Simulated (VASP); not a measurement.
# TiO₂: convergence, phonons on a machine-learned force field

TiO₂, P4_2/mnm (no. 136), 6 atoms in the cell. PBE, phonons by finite differences on a machine-learned force field; PAW potentials Ti, O (PBE set). VASP 6.6.1.

Wanted: phonon sorted within 3 cm⁻¹.

Atoms in the training cell: 24; Target temperature (K): 300.

The series start from Phonon supercell: 2 × 2 × 3; POTIM: 0.015; NFREE: 2. Each series keeps the choices made before it, and each single choice may use up half of a tolerance. Times cover all steps of a run.

## Phonon supercell

| Phonon supercell | Phonon sorted, largest deviation (cm⁻¹) | Time (s) |
|---|---|---|
| 1 × 1 × 2 | 166.9 | 1.2 |
| 2 × 2 × 3 | 63.0 | 1.4 |
| 3 × 3 × 4 | 21.6 | 2.9 |
| 3 × 3 × 5 | 21.6 | 4.5 |
| 4 × 4 × 6 (reference) | 0.0 | 31 |

Chosen: 4 × 4 × 6; the next looser run is off by more than half of the tolerance, so convergence isn't shown beyond this value.

## POTIM

| POTIM | Phonon sorted, largest deviation (cm⁻¹) |
|---|---|
| 0.015 | 0.0 |
| 0.005 | 0.4 |
| 0.03 | 1.2 |
| 0.06 | 6.0 |
| 0.1 | 16.8 |

Chosen: 0.015.

## NFREE

| NFREE | Phonon sorted, largest deviation (cm⁻¹) | Time (s) |
|---|---|---|
| 1 | 3.5 | 34 |
| 2 | 0.4 | 31 |
| 4 (reference) | 0.0 | 39 |

Chosen: 2, the loosest value from which every tighter one stays within half of the tolerance.

## All choices together

| Input | Phonon sorted, largest deviation (cm⁻¹) | Time (s) |
|---|---|---|
| primitive cell doubled, single displacements (naive) | 82.4 | 1.2 |
| chosen settings | 0.4 | 31 |
| reference settings throughout | 0.0 | 39 |

The chosen settings stay within the tolerance of the reference run, but the reference itself isn't shown to be converged in: Phonon supercell.

## The input

INCAR.step1:
```
SYSTEM = TiO2
ML_LMLFF = .TRUE.       
ML_MODE  = run          
LWAVE    = .FALSE.        ! write WAVECAR
LCHARG   = .FALSE.        ! write CHGCAR
IBRION   = 2              ! ionic algorithm
ISIF     = 3              ! what is computed and relaxed
NSW      = 300            ! ionic steps
EDIFFG   = -1E-4          ! ionic threshold
```

INCAR.step2:
```
SYSTEM = TiO2
ML_LMLFF = .TRUE.       
ML_MODE  = run          
LWAVE    = .FALSE.        ! write WAVECAR
LCHARG   = .FALSE.        ! write CHGCAR
IBRION   = 6              ! ionic algorithm
NFREE    = 2            
POTIM    = 0.015          ! step
NSW      = 1              ! ionic steps
ISIF     = 2              ! what is computed and relaxed
LPHON_DISPERSION= .TRUE.       
PHON_NWRITE= -3            
```

KPOINTS:
```
k-points
0
Gamma
  1 1 1
```

QPOINTS:
```
path GXMGZRAZ,XR,MA
10
line-mode
reciprocal
 0.0000000000  0.0000000000  0.0000000000  G
 0.0000000000  0.5000000000  0.0000000000  X

 0.0000000000  0.5000000000  0.0000000000  X
 0.5000000000  0.5000000000  0.0000000000  M

 0.5000000000  0.5000000000  0.0000000000  M
 0.0000000000  0.0000000000  0.0000000000  G

 0.0000000000  0.0000000000  0.0000000000  G
 0.0000000000  0.0000000000  0.5000000000  Z

 0.0000000000  0.0000000000  0.5000000000  Z
 0.0000000000  0.5000000000  0.5000000000  R

 0.0000000000  0.5000000000  0.5000000000  R
 0.5000000000  0.5000000000  0.5000000000  A

 0.5000000000  0.5000000000  0.5000000000  A
 0.0000000000  0.0000000000  0.5000000000  Z

 0.0000000000  0.5000000000  0.0000000000  X
 0.0000000000  0.5000000000  0.5000000000  R

 0.5000000000  0.5000000000  0.0000000000  M
 0.5000000000  0.5000000000  0.5000000000  A
```

POSCAR.step1:
```
TiO2
1.0
    4.5998373239      0.0000000000      0.0000000000
    0.0000000000      4.5998373239      0.0000000000
    0.0000000000      0.0000000000      2.9592135600
Ti O
2 4
Direct
    0.0000000000      0.0000000000      0.5000000000
    0.5000000000      0.5000000000      0.0000000000
    0.3043213200      0.3043213200      0.5000000000
    0.1956786800      0.8043213200      0.0000000000
    0.8043213200      0.1956786800      0.0000000000
    0.6956786800      0.6956786800      0.5000000000
```

POSCAR.step2:
```
TiO2
1.0
   18.3993492956      0.0000000000      0.0000000000
    0.0000000000     18.3993492956      0.0000000000
    0.0000000000      0.0000000000     17.7552813600
Ti O
192 384
Direct
    0.0000000000      0.0000000000      0.0833333333
    0.0000000000      0.0000000000      0.2500000000
    0.0000000000      0.0000000000      0.4166666667
    0.0000000000      0.0000000000      0.5833333333
    0.0000000000      0.0000000000      0.7500000000
    0.0000000000      0.0000000000      0.9166666667
    0.0000000000      0.2500000000      0.0833333333
    0.0000000000      0.2500000000      0.2500000000
    0.0000000000      0.2500000000      0.4166666667
    0.0000000000      0.2500000000      0.5833333333
    0.0000000000      0.2500000000      0.7500000000
    0.0000000000      0.2500000000      0.9166666667
    0.0000000000      0.5000000000      0.0833333333
    0.0000000000      0.5000000000      0.2500000000
    0.0000000000      0.5000000000      0.4166666667
    0.0000000000      0.5000000000      0.5833333333
    0.0000000000      0.5000000000      0.7500000000
    0.0000000000      0.5000000000      0.9166666667
    0.0000000000      0.7500000000      0.0833333333
    0.0000000000      0.7500000000      0.2500000000
    0.0000000000      0.7500000000      0.4166666667
    0.0000000000      0.7500000000      0.5833333333
    0.0000000000      0.7500000000      0.7500000000
    0.0000000000      0.7500000000      0.9166666667
    0.2500000000      0.0000000000      0.0833333333
    0.2500000000      0.0000000000      0.2500000000
    0.2500000000      0.0000000000      0.4166666667
    0.2500000000      0.0000000000      0.5833333333
    0.2500000000      0.0000000000      0.7500000000
    0.2500000000      0.0000000000      0.9166666667
    0.2500000000      0.2500000000      0.0833333333
    0.2500000000      0.2500000000      0.2500000000
    0.2500000000      0.2500000000      0.4166666667
    0.2500000000      0.2500000000      0.5833333333
    0.2500000000      0.2500000000      0.7500000000
    0.2500000000      0.2500000000      0.9166666667
    0.2500000000      0.5000000000      0.0833333333
    0.2500000000      0.5000000000      0.2500000000
    0.2500000000      0.5000000000      0.4166666667
    0.2500000000      0.5000000000      0.5833333333
    0.2500000000      0.5000000000      0.7500000000
    0.2500000000      0.5000000000      0.9166666667
    0.2500000000      0.7500000000      0.0833333333
    0.2500000000      0.7500000000      0.2500000000
    0.2500000000      0.7500000000      0.4166666667
    0.2500000000      0.7500000000      0.5833333333
    0.2500000000      0.7500000000      0.7500000000
    0.2500000000      0.7500000000      0.9166666667
    0.5000000000      0.0000000000      0.0833333333
    0.5000000000      0.0000000000      0.2500000000
    0.5000000000      0.0000000000      0.4166666667
    0.5000000000      0.0000000000      0.5833333333
    0.5000000000      0.0000000000      0.7500000000
    0.5000000000      0.0000000000      0.9166666667
    0.5000000000      0.2500000000      0.0833333333
    0.5000000000      0.2500000000      0.2500000000
    0.5000000000      0.2500000000      0.4166666667
    0.5000000000      0.2500000000      0.5833333333
    0.5000000000      0.2500000000      0.7500000000
    0.5000000000      0.2500000000      0.9166666667
    0.5000000000      0.5000000000      0.0833333333
    0.5000000000      0.5000000000      0.2500000000
    0.5000000000      0.5000000000      0.4166666667
    0.5000000000      0.5000000000      0.5833333333
    0.5000000000      0.5000000000      0.7500000000
    0.5000000000      0.5000000000      0.9166666667
    0.5000000000      0.7500000000      0.0833333333
    0.5000000000      0.7500000000      0.2500000000
    0.5000000000      0.7500000000      0.4166666667
[... 455 lines left out ...]
    0.4239196700      0.9239196700      0.4166666667
    0.4239196700      0.9239196700      0.5833333333
    0.4239196700      0.9239196700      0.7500000000
    0.4239196700      0.9239196700      0.9166666667
    0.6739196700      0.1739196700      0.0833333333
    0.6739196700      0.1739196700      0.2500000000
    0.6739196700      0.1739196700      0.4166666667
    0.6739196700      0.1739196700      0.5833333333
    0.6739196700      0.1739196700      0.7500000000
    0.6739196700      0.1739196700      0.9166666667
    0.6739196700      0.4239196700      0.0833333333
    0.6739196700      0.4239196700      0.2500000000
    0.6739196700      0.4239196700      0.4166666667
    0.6739196700      0.4239196700      0.5833333333
    0.6739196700      0.4239196700      0.7500000000
    0.6739196700      0.4239196700      0.9166666667
    0.6739196700      0.6739196700      0.0833333333
    0.6739196700      0.6739196700      0.2500000000
    0.6739196700      0.6739196700      0.4166666667
    0.6739196700      0.6739196700      0.5833333333
    0.6739196700      0.6739196700      0.7500000000
    0.6739196700      0.6739196700      0.9166666667
    0.6739196700      0.9239196700      0.0833333333
    0.6739196700      0.9239196700      0.2500000000
    0.6739196700      0.9239196700      0.4166666667
    0.6739196700      0.9239196700      0.5833333333
    0.6739196700      0.9239196700      0.7500000000
    0.6739196700      0.9239196700      0.9166666667
    0.9239196700      0.1739196700      0.0833333333
    0.9239196700      0.1739196700      0.2500000000
    0.9239196700      0.1739196700      0.4166666667
    0.9239196700      0.1739196700      0.5833333333
    0.9239196700      0.1739196700      0.7500000000
    0.9239196700      0.1739196700      0.9166666667
    0.9239196700      0.4239196700      0.0833333333
    0.9239196700      0.4239196700      0.2500000000
    0.9239196700      0.4239196700      0.4166666667
    0.9239196700      0.4239196700      0.5833333333
    0.9239196700      0.4239196700      0.7500000000
    0.9239196700      0.4239196700      0.9166666667
    0.9239196700      0.6739196700      0.0833333333
    0.9239196700      0.6739196700      0.2500000000
    0.9239196700      0.6739196700      0.4166666667
    0.9239196700      0.6739196700      0.5833333333
    0.9239196700      0.6739196700      0.7500000000
    0.9239196700      0.6739196700      0.9166666667
    0.9239196700      0.9239196700      0.0833333333
    0.9239196700      0.9239196700      0.2500000000
    0.9239196700      0.9239196700      0.4166666667
    0.9239196700      0.9239196700      0.5833333333
    0.9239196700      0.9239196700      0.7500000000
    0.9239196700      0.9239196700      0.9166666667
```

Commands (each step's output is kept before the next begins):
```
cat potpaw_PBE.64/Ti/POTCAR potpaw_PBE.64/O/POTCAR > POTCAR
cp ../ML_FF.fit ML_FF
cp INCAR.step1 INCAR
cp POSCAR.step1 POSCAR
mpirun -np 1 vasp_gam > vasp.out
cp INCAR.step2 INCAR
cp POSCAR.step2 POSCAR
mpirun -np 8 vasp_gam > vasp.out
```

Limits: The field has no long-range dipole term, so there is no LO-TO splitting; the phonons are those of the given lattice: the second step repeats it, not the cell that the first step relaxed.

The chosen input took VASP 6.6.1 31 s on 8 cores (Intel Xeon 6975P-C (Granite Rapids)), a shared host.

## An input that fails: no force field in the folder

What the run shows: ERROR: ML_FF is missing, exiting.
